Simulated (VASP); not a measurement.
# LiNbO3 (P1) in VASP: single point with r2SCAN

Aim: the single point of LiNbO3 with r2SCAN.

Program: VASP 6.6.1. These are calculated values, not measurements. Logs are shortened: lines on timing, memory, paths and dates and some standing lists are left out, and cuts for length are marked.

### 1 The cell of the first run

The typed cell holds 20 atoms: a = 5.185 Å, b = 5.185 Å, c = 9.377 Å, α = 93.17°, β = 80.45°, γ = 60.00°.

### 2 Single point, r2SCAN (the part above a cut slid along it)

POSCAR reads:

```
LiNbO3
1.0
   -2.5923872641     -4.4901464543      0.0000000000
    2.5923872641     -4.4901464543      0.0000000000
   -2.0739098113     -0.5986861939      9.1256423237
Li Nb O
4 4 12
Direct
   -0.1250000000      0.1250000000      0.3125000000
   -0.0250000000      0.6250000000      0.8125000000
    0.3250000000      0.3750000000      0.0625000000
    0.4250000000      0.8750000000      0.5625000000
   -0.7500000000      0.0000000000      0.9375000000
    0.1500000000      0.5000000000      0.4375000000
   -0.3000000000      0.2500000000      0.6875000000
    0.6000000000      0.7500000000      0.1875000000
    0.0465164544      0.2534835456      0.5625000000
    0.9465164544      0.7534835456      0.0625000000
    0.4250000000      0.4965164544      0.5625000000
    0.3250000000      0.9965164544      0.0625000000
   -0.1965164544      0.8750000000      0.5625000000
    0.7034835456      0.3750000000      0.0625000000
   -0.6465164544      0.2465164544      0.8125000000
    0.2534835456      0.7465164544      0.3125000000
   -0.0250000000      0.0034835456      0.8125000000
   -0.1250000000      0.5034835456      0.3125000000
   -0.4034835456      0.6250000000      0.8125000000
    0.4965164544      0.1250000000      0.3125000000
```

INCAR.step1 reads:

```
SYSTEM = LiNbO3
ALGO = Normal ; EDIFF = 1E-5
ENCUT = 830 ; GGA = PE
GGA_COMPAT = .FALSE. ; ISMEAR = 0
KPAR = 4 ; LASPH = .TRUE.
LCHARG = .FALSE. ; LREAL = .FALSE.
LWAVE = .TRUE. ; NBANDS = 84
NELM = 120 ; PREC = Accurate
SIGMA = 0.05
```

INCAR.step2 reads:

```
SYSTEM = LiNbO3
ALGO = Normal ; EDIFF = 1E-6
ENCUT = 830 ; GGA_COMPAT = .FALSE.
ISIF = 2 ; ISMEAR = 0
ISTART = 1 ; KPAR = 4
LASPH = .TRUE. ; LCHARG = .FALSE.
LMIXTAU = .TRUE. ; LREAL = .FALSE.
LWAVE = .FALSE. ; METAGGA = R2SCAN
NBANDS = 84 ; NELM = 120
PREC = Accurate ; SIGMA = 0.05
```

KPOINTS reads:

```
k-points
0
G
  5 5 3
  0 0 0
```

Potentials or basis: VASP PAW PBE potentials, release 64 (Li_sv, Nb_sv, O).

Command:

```bash
$ cat potpaw_PBE.64/Li_sv/POTCAR potpaw_PBE.64/Nb_sv/POTCAR potpaw_PBE.64/O/POTCAR > POTCAR
$ cp INCAR.step1 INCAR
$ mpirun -np 4 vasp_std > vasp.out
$ cp INCAR.step2 INCAR
$ mpirun -np 4 vasp_std > vasp.out
```

OUTCAR:

```text
SYSTEM = LiNbO3
   EDIFF = 1E-6
   ENCUT = 830
   ISIF = 2
   ISMEAR = 0
   ISTART = 1
   LASPH = .TRUE.
   LREAL = .FALSE.
   METAGGA = R2SCAN
   NELM = 120
   PREC = Accurate

 ion  position               nearest neighbor table
   1  0.875  0.125  0.312-  18 1.96  20 1.96  16 1.96
   2  0.975  0.625  0.812-  17 1.96  19 1.96  15 1.96
   3  0.325  0.375  0.062-  12 1.96  14 1.96  10 1.96   5 2.44
   4  0.425  0.875  0.562-  11 1.96  13 1.96   9 1.96
   5  0.250  0.000  0.938-  12 1.29  15 1.98  17 1.98  19 1.98   3 2.44
   6  0.150  0.500  0.438-   9 1.98  16 1.98  11 1.98  18 1.98  13 1.98  20 1.98
   7  0.700  0.250  0.688-  13 1.98  19 1.98   9 1.98  15 1.98  17 1.98  11 1.98
   8  0.600  0.750  0.188-  14 1.98  20 1.98  10 1.98  16 1.98  18 1.98  12 1.98
   9  0.047  0.253  0.562-   4 1.96   7 1.98   6 1.98
  10  0.947  0.753  0.062-   3 1.96   8 1.98
  11  0.425  0.497  0.562-   4 1.96   6 1.98   7 1.98
  12  0.325  0.997  0.062-   5 1.29   3 1.96   8 1.98
  13  0.803  0.875  0.562-   4 1.96   7 1.98   6 1.98
  14  0.703  0.375  0.062-   3 1.96   8 1.98
  15  0.353  0.247  0.812-   2 1.96   7 1.98   5 1.98
  16  0.253  0.747  0.312-   1 1.96   8 1.98   6 1.98
  17  0.975  0.003  0.812-   2 1.96   5 1.98   7 1.98
  18  0.875  0.503  0.312-   1 1.96   6 1.98   8 1.98
  19  0.597  0.625  0.812-   2 1.96   7 1.98   5 1.98
  20  0.497  0.125  0.312-   1 1.96   8 1.98   6 1.98

  LATTYP: Found a triclinic cell.
 ALAT       =     5.1847745282
 B/A-ratio  =     2.7696988080
 C/A-ratio  =     2.2959162631
 COS(alpha) =     0.0045240649
 COS(beta)  =     0.6097783367
 COS(gamma) =     0.7582051860

  Lattice vectors:

 A1 = (   2.5923872641,  -4.4901464543,   0.0000000000)
 A2 = (   7.2586843395,  -8.3816067147,  -9.1256423237)
 A3 = (   5.7032519810,  -5.0888326482,   9.1256423237)

Analysis of symmetry for initial positions (statically):
=====================================================================
 Subroutine PRICEL returns:
 Original cell was already a primitive cell.

 Routine SETGRP: Setting up the symmetry group for a
 triclinic supercell.

 Subroutine GETGRP returns: Found  1 space group operations
 (whereof  1 operations were pure point group operations)
 out of a pool of  2 trial point group operations.

The static configuration has the point symmetry C_1 .

Analysis of symmetry for dynamics (positions and initial velocities):
=====================================================================
 Subroutine PRICEL returns:
 Original cell was already a primitive cell.

 Routine SETGRP: Setting up the symmetry group for a
 triclinic supercell.

 Subroutine GETGRP returns: Found  1 space group operations
 (whereof  1 operations were pure point group operations)
 out of a pool of  2 trial point group operations.

The dynamic configuration has the point symmetry C_1 .

 Subroutine INISYM returns: Found  1 space group operations
 (whereof  1 operations are pure point group operations),
 and found     1 'primitive' translations

----------------------------------------------------------------------------------------

                                     Primitive cell

  volume of cell :     212.4486

  direct lattice vectors                    reciprocal lattice vectors
    -2.592387264 -4.490146454  0.000000000    -0.192872418 -0.111354942 -0.051137953
     2.592387264 -4.490146454  0.000000000     0.192872418 -0.111354942  0.036527109
    -2.073909811 -0.598686194  9.125642324     0.000000000  0.000000000  0.109581327

  length of vectors
     5.184774528  5.184774528  9.377466336     0.228505543  0.225685450  0.109581327

  position of ions in fractional coordinates (direct lattice)
     0.875000000  0.125000000  0.312500000
     0.975000000  0.625000000  0.812500000
     0.325000000  0.375000000  0.062500000
     0.425000000  0.875000000  0.562500000
     0.250000000  0.000000000  0.937500000
     0.150000000  0.500000000  0.437500000
[... 12 lines left out ...]
     0.596516454  0.625000000  0.812500000
     0.496516454  0.125000000  0.312500000

  ion indices of the primitive-cell ions
   primitive index   ion index
                 1           1
                 2           2
                 3           3
                 4           4
                 5           5
                 6           6
[... 12 lines left out ...]
                19          19
                20          20

----------------------------------------------------------------------------------------

 KPOINTS: k-points

Automatic generation of k-mesh.
 Grid dimensions read from file:
 generate k-points for:    5    5    3

 Generating k-lattice:

  Cartesian coordinates                     Fractional coordinates (reciprocal lattice)
    -0.038574484 -0.022270988 -0.010227591     0.200000000  0.000000000  0.000000000
     0.038574484 -0.022270988  0.007305422     0.000000000  0.200000000  0.000000000
     0.000000000  0.000000000  0.036527109     0.000000000  0.000000000  0.333333333

  Length of vectors
     0.045701109  0.045137090  0.036527109

  Shift w.r.t. Gamma in fractional coordinates (k-lattice)
     0.000000000  0.000000000  0.000000000

 Subroutine IBZKPT returns following result:
 ===========================================

 Found     38 irreducible k-points:

 Following reciprocal coordinates:
            Coordinates               Weight
  0.000000  0.000000  0.000000      1.000000
  0.200000 -0.000000  0.000000      2.000000
  0.400000  0.000000  0.000000      2.000000
 -0.000000  0.200000 -0.000000      2.000000
  0.200000  0.200000 -0.000000      2.000000
  0.400000  0.200000 -0.000000      2.000000
[... 16 lines left out ...]
 -0.200000  0.200000  0.333333      2.000000
  0.000000  0.400000  0.333333      2.000000
 [... further k-points ...]
   k-points           NKPTS =     38   k-points in BZ     NKDIM =     38   number of bands    NBANDS=     84
   number of dos      NEDOS =    301   number of ions     NIONS =     20
   total plane-waves  NPLWV = 225000
   dimension x,y,z NGX =    50 NGY =   50 NGZ =   90
   dimension x,y,z NGXF=   100 NGYF=  100 NGZF=  180
   ions per type =               4   4  12
   NGX,Y,Z   is equivalent  to a cutoff of  16.03, 16.03, 15.96 a.u.
   NGXF,Y,Z  is equivalent  to a cutoff of  32.06, 32.06, 31.91 a.u.
 SYSTEM =  LiNbO3
   PREC   = accura    normal or accurate (medium, high low for compatibility)
   ISTART =      1    job   : 0-new  1-cont  2-samecut
   ICHARG =      0    charge: 1-file 2-atom 10-const
   ISPIN  =      1    spin polarized calculation?
   LNONCOLLINEAR =      F non collinear calculations
   LSORBIT =      F    spin-orbit coupling
   LASPH  =      T    aspherical Exc in radial PAW
   ENCUT  =  830.0 eV  61.00 Ry    7.81 a.u.  12.18 12.18 22.03*2*pi/ulx,y,z
   NELM   =    120;   NELMIN=  2; NELMDL=  0     # of ELM steps
   EDIFF  = 0.1E-05   stopping-criterion for ELM
   LREAL  =      F    real-space projection
   EDIFFG = 0.1E-04   stopping-criterion for IOM
   NSW    =      0    number of steps for IOM
   IBRION =     -1    ionic relax: 0-MD 1-quasi-New 2-CG
   NFREE  =      0    steps in history (QN), initial steepest desc. (CG)
   ISIF   =      2    stress and relaxation
   ISYM   =      2    0-nonsym 1-usesym 2-fastsym
   POTIM  = 0.5000    time-step for ionic-motion
   TEBEG  =    0.0;   TEEND  =   0.0 temperature during run
   PSTRESS=    0.0 pullay stress
   NELECT =     136.0000    total number of electrons
   NUPDOWN=      -1.0000    fix difference up-down
   EMIN   =  10.00;   EMAX   =-10.00  energy-range for DOS
   EFERMI =   0.00;   METHOD = LEGACY
   ISMEAR =     0;   SIGMA  =   0.05  broadening in eV -4-tet -1-fermi 0-gaus
   EFERMI_NEDOS =   21; number of points for ismear=-14 and -15
   IALGO  =     38    algorithm
   IMIX   =      4    mixing-type and parameters
     AMIX     =   0.40;   BMIX     =  1.00
     AMIX_MAG =   1.60;   BMIX_MAG =  1.00
  volume/ion in A,a.u.               =      10.62        71.68
  Fermi-wavevector in a.u.,A,eV,Ry     =   1.410923  2.666257 27.085153  1.990703
  Thomas-Fermi vector in A             =   2.532827
   LORBIT       =      0    0 simple, 1 ext, 2 COOP (PROOUT), +10 PAW based schemes
   METAGGA = R2SCAN    functional components
   LHFCALC =     F    Hartree Fock is set to
   AEXX    =    0.0000 exact exchange contribution
   IVDW    =     0    specifies the selected vdW correction
   LEPSILON=     F    determine dielectric tensor
   LRPA    =     F    only Hartree local field effects (RPA)
 non-spin polarized calculation
 Gauss-broadening in eV      SIGMA  =   0.05
  energy-cutoff  :      830.00
  volume of cell :      212.45
 maximum number of plane-waves:     11564
 NGX is ok and might be reduce to    50
   NGX = 25   NGY = 25   NGZ = 45

 number of electron     135.9999995 magnetization

 Free energy of the ion-electron system (eV)
  ---------------------------------------------------
  ext. energy  EPLUGINS =         0.00000000
  ---------------------------------------------------
  free energy    TOTEN  =      -221.63806593 eV

  energy without entropy =     -221.63806593  energy(sigma->0) =     -221.63806593

 E-fermi :   4.6195     XC(G=0): -11.4483

 val. band max:        4.2119876714   @ k =   0.0000   0.0000   0.0000
 cond. band min:       6.3774215647   @ k =  -0.4000   0.0000   0.3333
 fundamental gap:      2.1654338933
 Fermi energy:         4.6195288695

 k-point     1 :       0.0000    0.0000    0.0000
  band No.  band energies     occupation
      1     -54.1304      2.00000
      2     -52.7198      2.00000
      3     -52.6612      2.00000
      4     -52.6254      2.00000
      5     -41.7892      2.00000
      6     -40.7594      2.00000
[... 72 lines left out ...]
     79       9.3145      0.00000
     80      10.0251      0.00000

 k-point     2 :       0.2000   -0.0000    0.0000
  band No.  band energies     occupation
      1     -54.1303      2.00000
      2     -52.7196      2.00000
      3     -52.6613      2.00000
      4     -52.6254      2.00000
      5     -41.7892      2.00000
      6     -40.7594      2.00000
[... 72 lines left out ...]
     79       9.1943      0.00000
     80      10.1622      0.00000
[... 1741 lines left out ...]
     79       9.2318      0.00000
     80      10.1691      0.00000

 k-point    24 :       0.0000    0.4000    0.3333
  band No.  band energies     occupation
      1     -54.1303      2.00000
      2     -52.7193      2.00000
      3     -52.6615      2.00000
      4     -52.6255      2.00000
      5     -41.7894      2.00000
      6     -40.7594      2.00000
[... 72 lines left out ...]
     79       9.1578      0.00000
     80      10.1431      0.00000

 [... further k-points ...]

 [bands above 80 left out]

------------------------ aborting loop because EDIFF is reached ----------------------------------------

  FORCE on cell =-STRESS in cart. coord.  units (eV):
  Direction    XX          YY          ZZ          XY          YZ          ZX
  --------------------------------------------------------------------------------------
  -------------------------------------------------------------------------------------
  Total       12.5462074      8.9634837     67.1442189      7.9701950    -28.0947954    -34.2721705
  in kB       94.6170100     67.5979603    506.3669878     60.1070904   -211.8764227   -258.4629925
  external PRESSURE =     222.8606527 kB  Pullay stress =       0.0000000 kB

 VOLUME and BASIS-vectors are now :
 -----------------------------------------------------------------------------
  energy-cutoff  :      830.00
  volume of cell :      212.45
      direct lattice vectors                 reciprocal lattice vectors
    -2.592387264 -4.490146454  0.000000000    -0.192872418 -0.111354942 -0.051137953
     2.592387264 -4.490146454  0.000000000     0.192872418 -0.111354942  0.036527109
    -2.073909811 -0.598686194  9.125642324     0.000000000  0.000000000  0.109581327

 POSITION                                       TOTAL-FORCE (eV/Angst)
 -----------------------------------------------------------------------------------
     -2.59239     -4.67724      2.85176         0.236094      0.215023      0.119706
     -2.59239     -7.67067      7.41458         0.071635     -0.262903      0.093234
     -0.00000     -3.18052      0.57035         0.596096     -2.310968      0.649012
     -0.00000     -6.17395      5.13317         0.029190      0.044969      0.086726
     -2.59239     -1.68380      8.55529        23.211747     21.133602    -59.424538
     -0.00000     -3.18052      3.99247         0.018716      0.020566      0.443968
[... 12 lines left out ...]
     -1.61121     -5.97122      7.41458         0.616457     -0.343774      0.677098
     -1.61121     -2.97779      2.85176         0.480605      0.106867     -0.083813
 -----------------------------------------------------------------------------------
    total drift:                                0.016046     -0.111044     -0.001547

  FREE ENERGIE OF THE ION-ELECTRON SYSTEM (eV)
  ---------------------------------------------------
  free  energy   TOTEN  =      -221.6380659280 eV

  energy  without entropy=     -221.6380659280  energy(sigma->0) =     -221.63806593
```

It took 21 min on 4 MPI ranks of Intel Xeon 6975P-C (Granite Rapids), shared host; peak memory 1.2 GiB.

What came out:

```yaml
Free_energy: -221.6381 eV
Pressure: 22.3 GPa
Largest_force: 67.206 eV/Å
Band_gap_on_the_k_mesh: 2.17 eV (least direct gap 2.25 eV)
```

Forces in eV/Å, atoms in the order of the input:
```
Li    0.236   0.215   0.120
Li    0.072  -0.263   0.093
Li    0.596  -2.311   0.649
Li    0.029   0.045   0.087
Nb   23.212  21.134 -59.425
Nb    0.019   0.021   0.444
Nb   -1.768  -0.607   0.605
Nb   -7.725  -1.023   1.238
O     0.153  -0.070  -0.118
O     0.014   0.669   0.381
O     0.164   0.168  -0.214
O   -19.562 -18.852  55.026
O     0.077   0.072  -0.072
O     0.708  -1.583   1.285
O     0.209   0.246   1.651
O     0.492  -0.095  -0.220
O     1.935   2.443  -2.087
O     0.043   0.027  -0.036
O     0.616  -0.344   0.677
O     0.481   0.107  -0.084
```

Caveat: the cell differs from its parent crystal (the part above a cut slid along it); atoms lie so close that the PAW spheres overlap strongly, which falsifies energies and pressures; the stress differs along the axes, from 7 to 51 GPa; the PAW data sets were made with another functional, which shifts forces and pressure a little.
